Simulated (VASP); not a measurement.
# Al2Cu (Khatyrkite): Al into a neighbouring Al vacancy

How hard is this move in Al2Cu (Khatyrkite): Al into a neighbouring Al vacancy? Both ends are relaxed first, then a band of images between them. The start is a cell from a database of measured crystal structures.

Calculated with VASP 6.6.1; LDA; plane waves and PAW (Cu, Al).

This is a report of a sequence of runs, with most program output left out.

**1. The host crystal**

The structure is tetragonal, space group I4/mcm (No. 140). The conventional cell has a = 6.067 Å, b = 6.067 Å, c = 4.877 Å, α = 90.00°, β = 90.00°, γ = 90.00°. Cu has 2 Cu at 2.44 Å and 8 Al at 2.59 Å nearest. Nearest to Al lie 4 Cu at 2.59 Å and 1 Al at 2.71 Å. Farther neighbours are not listed.

**2. Relax the host**

First cell and atoms are relaxed at a raised cutoff, so that later runs start from this functional's own cell.

The input, INCAR:

```
SYSTEM = Al2Cu
PREC = Accurate
ENCUT = 390
EDIFF = 1E-06
NELM = 120
ISMEAR = 1
SIGMA = 0.15
LREAL = .FALSE.
ALGO = Normal
GGA = CA
NBANDS = 23
LASPH = .TRUE.
LORBIT = 11
LWAVE = .FALSE.
LCHARG = .FALSE.
KPAR = 3
IBRION = 2
NSW = 40
ISIF = 3
EDIFFG = -0.02
POTIM = 0.4
```

The input, POSCAR:

```
Al2Cu
1.0
   -3.0335000000      3.0335000000      2.4385000000
    3.0335000000     -3.0335000000      2.4385000000
    3.0335000000      3.0335000000     -2.4385000000
Cu Al
2 4
Direct
    0.2500000000      0.2500000000      0.0000000000
    0.7500000000      0.7500000000      0.0000000000
    0.3419000000      0.1581000000      0.5000000000
    0.8419000000      0.3419000000      0.1838000000
    0.6581000000      0.8419000000      0.5000000000
    0.1581000000      0.6581000000      0.8162000000
```

The input, KPOINTS:

```
Automatic mesh
0
Gamma
6 6 6
0 0 0
```

PAW data sets: Cu and Al (LDA family, release 64).

Launch:

```console
> mpirun -np 3 vasp_std
```

The job ended after 70 s (3 MPI ranks of AMD EPYC 7R32 (Zen 2), shared host; peak memory 0.49 GiB).

The k-mesh is coarse for a metal. The run keeps the 16 symmetry operations of its start, so it cannot find a distortion of lower symmetry.

Relaxation path:

```tsv
step	energy less that of the first step (eV)	largest force (eV/Å)	pressure (GPa)	volume (Å³)
1	0.0000	0.1173	-6.43	89.76
2	-0.1208	0.0704	0.83	83.66
3	-0.1219	0.0746	0.20	84.16
4	-0.1219	0.0758	-0.02	84.26
5	-0.1243	0.0670	0.00	84.30
6	-0.1252	0.0572	-0.05	84.34
7	-0.1258	0.0276	-0.04	84.30
8	-0.1259	0.0049	0.10	84.26
```

```tsv
conventional cell, symmetrised	before	after	change
a (Å)	6.067	5.910	-2.6 %
b (Å)	6.067	5.910	-2.6 %
c (Å)	4.877	4.826	-1.1 %
volume (Å³/atom)	14.96	14.04	-6.1 %
```

The atoms that moved most (Å, as changes of fractional coordinates times the final cell):

```tsv
atom	dx	dy	dz	length
Al4	-0.011	-0.011	0.000	0.015
Al6	0.011	0.011	0.000	0.015
Al5	-0.011	0.011	0.000	0.015
Al3	0.011	-0.011	0.000	0.015
```

The relaxed structure:

```xyz
6
Lattice="-2.9548 2.9548 2.4128 2.9548 -2.9548 2.4128 2.9548 2.9548 -2.4128" Properties=species:S:1:pos:R:3 pbc="T T T"
Cu    0.0000    0.0000    1.2064
Cu    0.0000    0.0000    3.6192
Al    0.9451    2.0097    0.0000
Al   -0.9451    2.0097    2.4128
Al    2.0097    0.9451    2.4128
Al    3.8999    0.9451    0.0000
```

This step gave:

```yaml
electronic_cycles: 64
electrons: 34
free_energy_toten: -27.36 eV
energy_at_zero_smearing: -27.36 eV
fermi_energy: 8.302 eV
metallic: yes
```

The run ended after 8 ionic steps, 0.126 eV below its first step, once forces and stress met EDIFFG = -0.02.

**3. Relax the host again, on a new basis**

The volume changed by more than 5 %, so the plane waves of the start no longer fit; a second relaxation removes that error.

INCAR: that of step 2 with these lines changed.

```diff
@@ -17,3 +17,3 @@
 IBRION = 2
-NSW = 40
+NSW = 30
 ISIF = 3
```

The input, POSCAR:

```
Al2Cu
1.0
   -2.9547739159      2.9547739159      2.4127806985
    2.9547739159     -2.9547739159      2.4127806985
    2.9547739159      2.9547739159     -2.4127806985
Cu Al
2 4
Direct
    0.2500000000      0.2500000000      0.0000000000
    0.7500000000      0.7500000000      0.0000000000
    0.3400685764      0.1599314236      0.5000000000
    0.8400685764      0.3400685764      0.1801371529
    0.6599314236      0.8400685764      0.5000000000
    0.1599314236      0.6599314236      0.8198628471
```

The input, KPOINTS:

```
Automatic mesh
0
Gamma
7 7 7
0 0 0
```

Launch:

```console
> mpirun -np 3 vasp_std
```

The job ended after 60 s (3 MPI ranks; peak memory 0.49 GiB; 2.5 min of CPU time).

Step by step:

```tsv
step	energy less that of the first step (eV)	largest force (eV/Å)	pressure (GPa)	volume (Å³)
1	0.0000	0.0143	0.15	84.26
2	-0.0078	0.0445	-0.01	84.39
3	-0.0079	0.0476	-0.05	84.40
4	-0.0079	0.0482	0.01	84.40
5	-0.0082	0.0328	-0.02	84.41
6	-0.0085	0.0003	-0.09	84.44
```

```tsv
conventional cell, symmetrised	before	after	change
a (Å)	5.910	5.940	+0.5 %
b (Å)	5.910	5.940	+0.5 %
c (Å)	4.826	4.786	-0.8 %
volume (Å³/atom)	14.04	14.07	+0.2 %
```

The relaxed structure:

```cif
data_structure
_symmetry_space_group_name_H-M 'P 1'
_symmetry_Int_Tables_number 1
_cell_length_a 4.8342
_cell_length_b 4.8342
_cell_length_c 4.8342
_cell_angle_alpha 104.182
_cell_angle_beta 104.182
_cell_angle_gamma 120.663
_cell_volume 84.44
loop_
_atom_site_label
_atom_site_type_symbol
_atom_site_fract_x
_atom_site_fract_y
_atom_site_fract_z
_atom_site_occupancy
Cu1 Cu 0.25000 0.25000 0.00000 1
Cu2 Cu 0.75000 0.75000 0.00000 1
Al3 Al 0.34085 0.15915 0.50000 1
Al4 Al 0.84085 0.34085 0.18170 1
Al5 Al 0.65915 0.84085 0.50000 1
Al6 Al 0.15915 0.65915 0.81830 1
```

This step gave:

| Item | Value |
| --- | --- |
| electronic cycles | 42 |
| free energy (TOTEN) | -27.30 eV |
| energy at zero smearing | -27.30 eV |
| Fermi energy | 8.525 eV |

The run ended after 6 ionic steps, 0.008 eV below its first step, once forces and stress met EDIFFG = -0.02.

**4. Relax the start**

System of this step: Khatyrkite. The cell holds 23 atoms: 8 Cu and 15 Al. Cell: a = 5.940 Å, b = 5.940 Å, c = 9.571 Å, α = 90.0°, β = 90.0°, γ = 90.0°. It derives from Al2Cu (Khatyrkite). Nearest the centre at fractional (0.250, 0.250, 0.125): Al16 at 1.41 Å, Cu1 at 2.08 Å, Cu8 at 2.11 Å, Al12 at 2.73 Å, Al22 at 2.77 Å, Al20 at 2.77 Å, Al15 at 2.78 Å, Cu4 at 3.18 Å.

A path needs two true minima; the start is relaxed with symmetry off.

The input, INCAR:

```
SYSTEM = Al15Cu8
PREC = Normal
ENCUT = 300
EDIFF = 1E-05
NELM = 120
ISMEAR = 1
SIGMA = 0.15
LREAL = Auto
ALGO = Fast
GGA = CA
NBANDS = 89
LASPH = .TRUE.
LORBIT = 11
LWAVE = .FALSE.
LCHARG = .FALSE.
NCORE = 3
IBRION = 2
NSW = 60
ISIF = 2
EDIFFG = -0.05
POTIM = 0.4
MAXMIX = 40
ISYM = 0
```

The input, POSCAR:

```
Al15Cu8
1.0
    5.9403693556      0.0000000000      0.0000000000
    0.0000000000      5.9403693556      0.0000000000
    0.0000000000      0.0000000000      9.5713648076
Cu Al
8 15
Direct
    0.0011635108      0.0027662190      0.1256904701
   -0.0043874620      0.0030481467      0.6259327292
    0.4981921891      0.5019565050      0.3757617981
    0.5009902835      0.5000956918      0.8761423930
   -0.0024794892     -0.0005484842      0.3739925798
    0.0020161918      0.0001337362      0.8743888923
    0.4973674753      0.4991340867      0.6250170136
    0.4990721018      0.5043568463      0.1271036171
    0.1500206554      0.3344915005      0.4996348022
    0.6577271528      0.8415707110      0.2504541086
    0.6662789078      0.8371074742      0.7492109694
    0.8477290102      0.3430287349      0.2513855148
    0.8391208654      0.3353026895      0.7503499287
    0.3412184470      0.8367191775      0.4985723527
    0.3406088628      0.8376706350     -0.0002053416
    0.3411728907      0.1592683925      0.2489420701
    0.3428504465      0.1621489566      0.7506704338
    0.8380966064      0.6616119035      0.4989522079
    0.8438113717      0.6555400935      0.0019108397
    0.6590810314      0.1549443007     -0.0006559137
    0.6593307321      0.1600670132      0.4979476529
    0.1554202841      0.6598205410      0.2490246958
    0.1599414799      0.6617057268      0.7465547497
```

The input, KPOINTS:

```
Automatic mesh
0
Monkhorst-Pack
3 3 2
0 0 0
```

Launch:

```console
> mpirun -np 3 vasp_std
```

The job ended after 3.9 min (3 MPI ranks; peak memory 0.37 GiB; 9.7 min of CPU time).

This run has no spin polarisation. Its electron count is odd, so without a moment it is a metal by construction.

Relaxation path:

```tsv
step	energy less that of the first step (eV)	largest force (eV/Å)
1	0.0000	0.3889
2	-0.0437	0.3217
3	-0.0849	0.3247
4	-0.1076	0.2420
5	-0.1191	0.2187
6	-0.1370	0.1209
7	-0.1408	0.1389
8	-0.1526	0.1146
9	-0.1599	0.1003
10	-0.1617	0.1912
11	-0.1630	0.1304
12	-0.1709	0.0943
13	-0.1709	0.1222
14	-0.1755	0.0445
```

The atoms that moved most (Å):

```tsv
atom	dx	dy	dz	length
Al16	-0.120	0.117	-0.187	0.251
Al17	-0.126	0.094	0.180	0.239
Al9	0.127	-0.041	0.003	0.134
Al11	-0.077	0.051	-0.036	0.099
Cu1	-0.066	-0.070	-0.014	0.097
Cu6	-0.066	-0.051	0.013	0.084
Al18	0.062	-0.054	0.009	0.083
Cu2	0.053	-0.053	0.002	0.075
```

Final coordinates:

```xyz
23
Lattice="5.9404 0.0000 0.0000 0.0000 5.9404 0.0000 0.0000 0.0000 9.5714" Properties=species:S:1:pos:R:3 pbc="T T T"
Cu   -0.0586   -0.0532    1.1889
Cu    0.0266   -0.0349    5.9933
Cu    2.9984    2.9432    3.5784
Cu    3.0158    3.0233    8.3806
Cu    0.0259   -0.0314    3.5784
Cu   -0.0536   -0.0502    8.3823
Cu    2.9982    2.9417    5.9902
Cu    3.0161    3.0262    1.1907
Al    1.0184    1.9463    4.7848
Al    3.8794    5.0280    2.4282
Al    3.8807    5.0234    7.1350
Al    5.0140    2.0023    2.3757
Al    5.0134    2.0002    7.1915
Al    2.0588    4.9861    4.7866
Al    1.9942    5.0103    0.0004
Al    1.9068    1.0630    2.1953
Al    1.9104    1.0572    7.3652
Al    5.0403    3.8761    4.7845
Al    4.9904    3.9091   -0.0038
Al    3.8992    0.9734    0.0000
Al    3.9165    0.9077    4.7837
Al    0.9620    3.8942    2.3787
Al    0.9664    3.8940    7.1942
```

This step gave:

```
electronic cycles       : 112
electrons               : 133
free energy (TOTEN)     : -103.6018 eV
energy at zero smearing : -103.6030 eV
Fermi energy            : 7.878 eV
```

The run ended after 14 ionic steps, 0.176 eV below its first step, once the forces on the free atoms met EDIFFG = -0.05.

**5. Relax the end**

The end state is relaxed in the same way, so that both ends share their errors.

INCAR is that of step 4.

The input, POSCAR:

```
Al15Cu8
1.0
    5.9403693556      0.0000000000      0.0000000000
    0.0000000000      5.9403693556      0.0000000000
    0.0000000000      0.0000000000      9.5713648076
Cu Al
8 15
Direct
    0.0008564724      0.0041231341      0.1243782980
   -0.0027298457      0.0025326500      0.6255295933
    0.5030162538      0.4988377298      0.3719036427
    0.4996296164      0.4984989884      0.8766200904
    0.0006519219     -0.0054907334      0.3725026277
    0.0029755356      0.0022886288      0.8736621691
    0.4999964689      0.5015001544      0.6259787618
    0.5029501270      0.5008635343      0.1248018499
    0.1582770929      0.3444058875      0.4952966911
    0.6586817571      0.8409625236      0.2470216390
    0.6602690959      0.8386586900      0.7518021355
    0.8404285763      0.3431043202      0.2525468544
    0.8421406640      0.3379030464      0.7468357310
    0.3467547022      0.8404767212      0.4985611980
    0.3413371029      0.8402069766      0.0017806076
    0.1592628102      0.3408977110     -0.0014931616
    0.3424323581      0.1556677647      0.7513914200
    0.8459822027      0.6540152772      0.4948466509
    0.8429283227      0.6677268281     -0.0020914987
    0.6549377459      0.1611315181     -0.0017567434
    0.6574448973      0.1579765412      0.5011116536
    0.1577840114      0.6600841553      0.2496311221
    0.1563047474      0.6580717919      0.7480140770
```

KPOINTS is that of step 4.

Launch:

```console
> mpirun -np 3 vasp_std
```

The job ended after 4.4 min (3 MPI ranks; peak memory 0.37 GiB).

The steps of the relaxation:

```tsv
step	energy less that of the first step (eV)	largest force (eV/Å)
1	0.0000	0.5587
2	-0.0517	0.4258
3	-0.0801	0.6451
4	-0.0915	0.3522
5	-0.1157	0.2306
6	-0.1251	0.2103
7	-0.1258	0.2457
8	-0.1405	0.1660
9	-0.1503	0.1867
10	-0.1634	0.1313
11	-0.1682	0.1490
12	-0.1766	0.1003
13	-0.1766	0.1091
14	-0.1810	0.0555
15	-0.1811	0.0549
16	-0.1825	0.0232
```

The atoms that moved most (Å):

```tsv
atom	dx	dy	dz	length
Al16	0.116	-0.114	0.190	0.250
Al9	0.125	-0.136	-0.152	0.239
Al17	-0.086	0.101	-0.022	0.135
Cu1	-0.048	-0.078	0.004	0.092
Al19	0.020	-0.078	-0.025	0.084
Al11	-0.051	0.061	-0.026	0.084
Al18	0.008	-0.003	0.078	0.078
Cu3	0.043	0.054	0.014	0.070
```

Final coordinates:

```cif
data_structure
_symmetry_space_group_name_H-M 'P 1'
_symmetry_Int_Tables_number 1
_cell_length_a 5.9404
_cell_length_b 5.9404
_cell_length_c 9.5714
_cell_angle_alpha 90.000
_cell_angle_beta 90.000
_cell_angle_gamma 90.000
_cell_volume 337.75
loop_
_atom_site_label
_atom_site_type_symbol
_atom_site_fract_x
_atom_site_fract_y
_atom_site_fract_z
_atom_site_occupancy
Cu1 Cu 0.99274 0.99092 0.12482 1
Cu2 Cu 0.99510 0.00439 0.62307 1
Cu3 Cu 0.51018 0.50789 0.37335 1
Cu4 Cu 0.49654 0.50528 0.87490 1
Cu5 Cu 0.99254 0.99056 0.37337 1
Cu6 Cu 0.99523 0.00401 0.87504 1
Cu7 Cu 0.49659 0.50532 0.62321 1
Cu8 Cu 0.50934 0.50794 0.12475 1
Al9 Al 0.17938 0.32146 0.47945 1
Al10 Al 0.65878 0.84179 0.24916 1
Al11 Al 0.65167 0.84897 0.74907 1
Al12 Al 0.84460 0.33564 0.24898 1
Al13 Al 0.84046 0.34721 0.74898 1
Al14 Al 0.33825 0.84386 0.49776 1
Al15 Al 0.33831 0.84428 0.00070 1
Al16 Al 0.17875 0.32169 0.01841 1
Al17 Al 0.32791 0.17266 0.74914 1
Al18 Al 0.84731 0.65349 0.50299 1
Al19 Al 0.84631 0.65459 0.99531 1
Al20 Al 0.65714 0.16323 0.00077 1
Al21 Al 0.65653 0.16250 0.49760 1
Al22 Al 0.16497 0.65611 0.24899 1
Al23 Al 0.15367 0.66067 0.74905 1
```

Numbers from this step:

| Quantity | Value |
| --- | --- |
| electronic cycles | 129 |
| free energy (TOTEN) | -103.6027 eV |
| energy at zero smearing | -103.6039 eV |

The run ended after 16 ionic steps, 0.183 eV below its first step, once the forces on the free atoms met EDIFFG = -0.05.

(Part 1 of 2 ends here.)

[Lines on the potential files, build, host, timing and source positions are cut from VASP's logs without a mark.]

[Logs are printed without paths, hosts, clocks, repeated set-up lines and the standing remarks that a program may print on its own settings, such as how far it seeks lower states.]

[Hosts, paths, dates, database ids (printed as entryN), source tags and the programs' standing remarks are cut or masked in the printed files.]

[Runs that stopped without an error message from VASP are left out.]
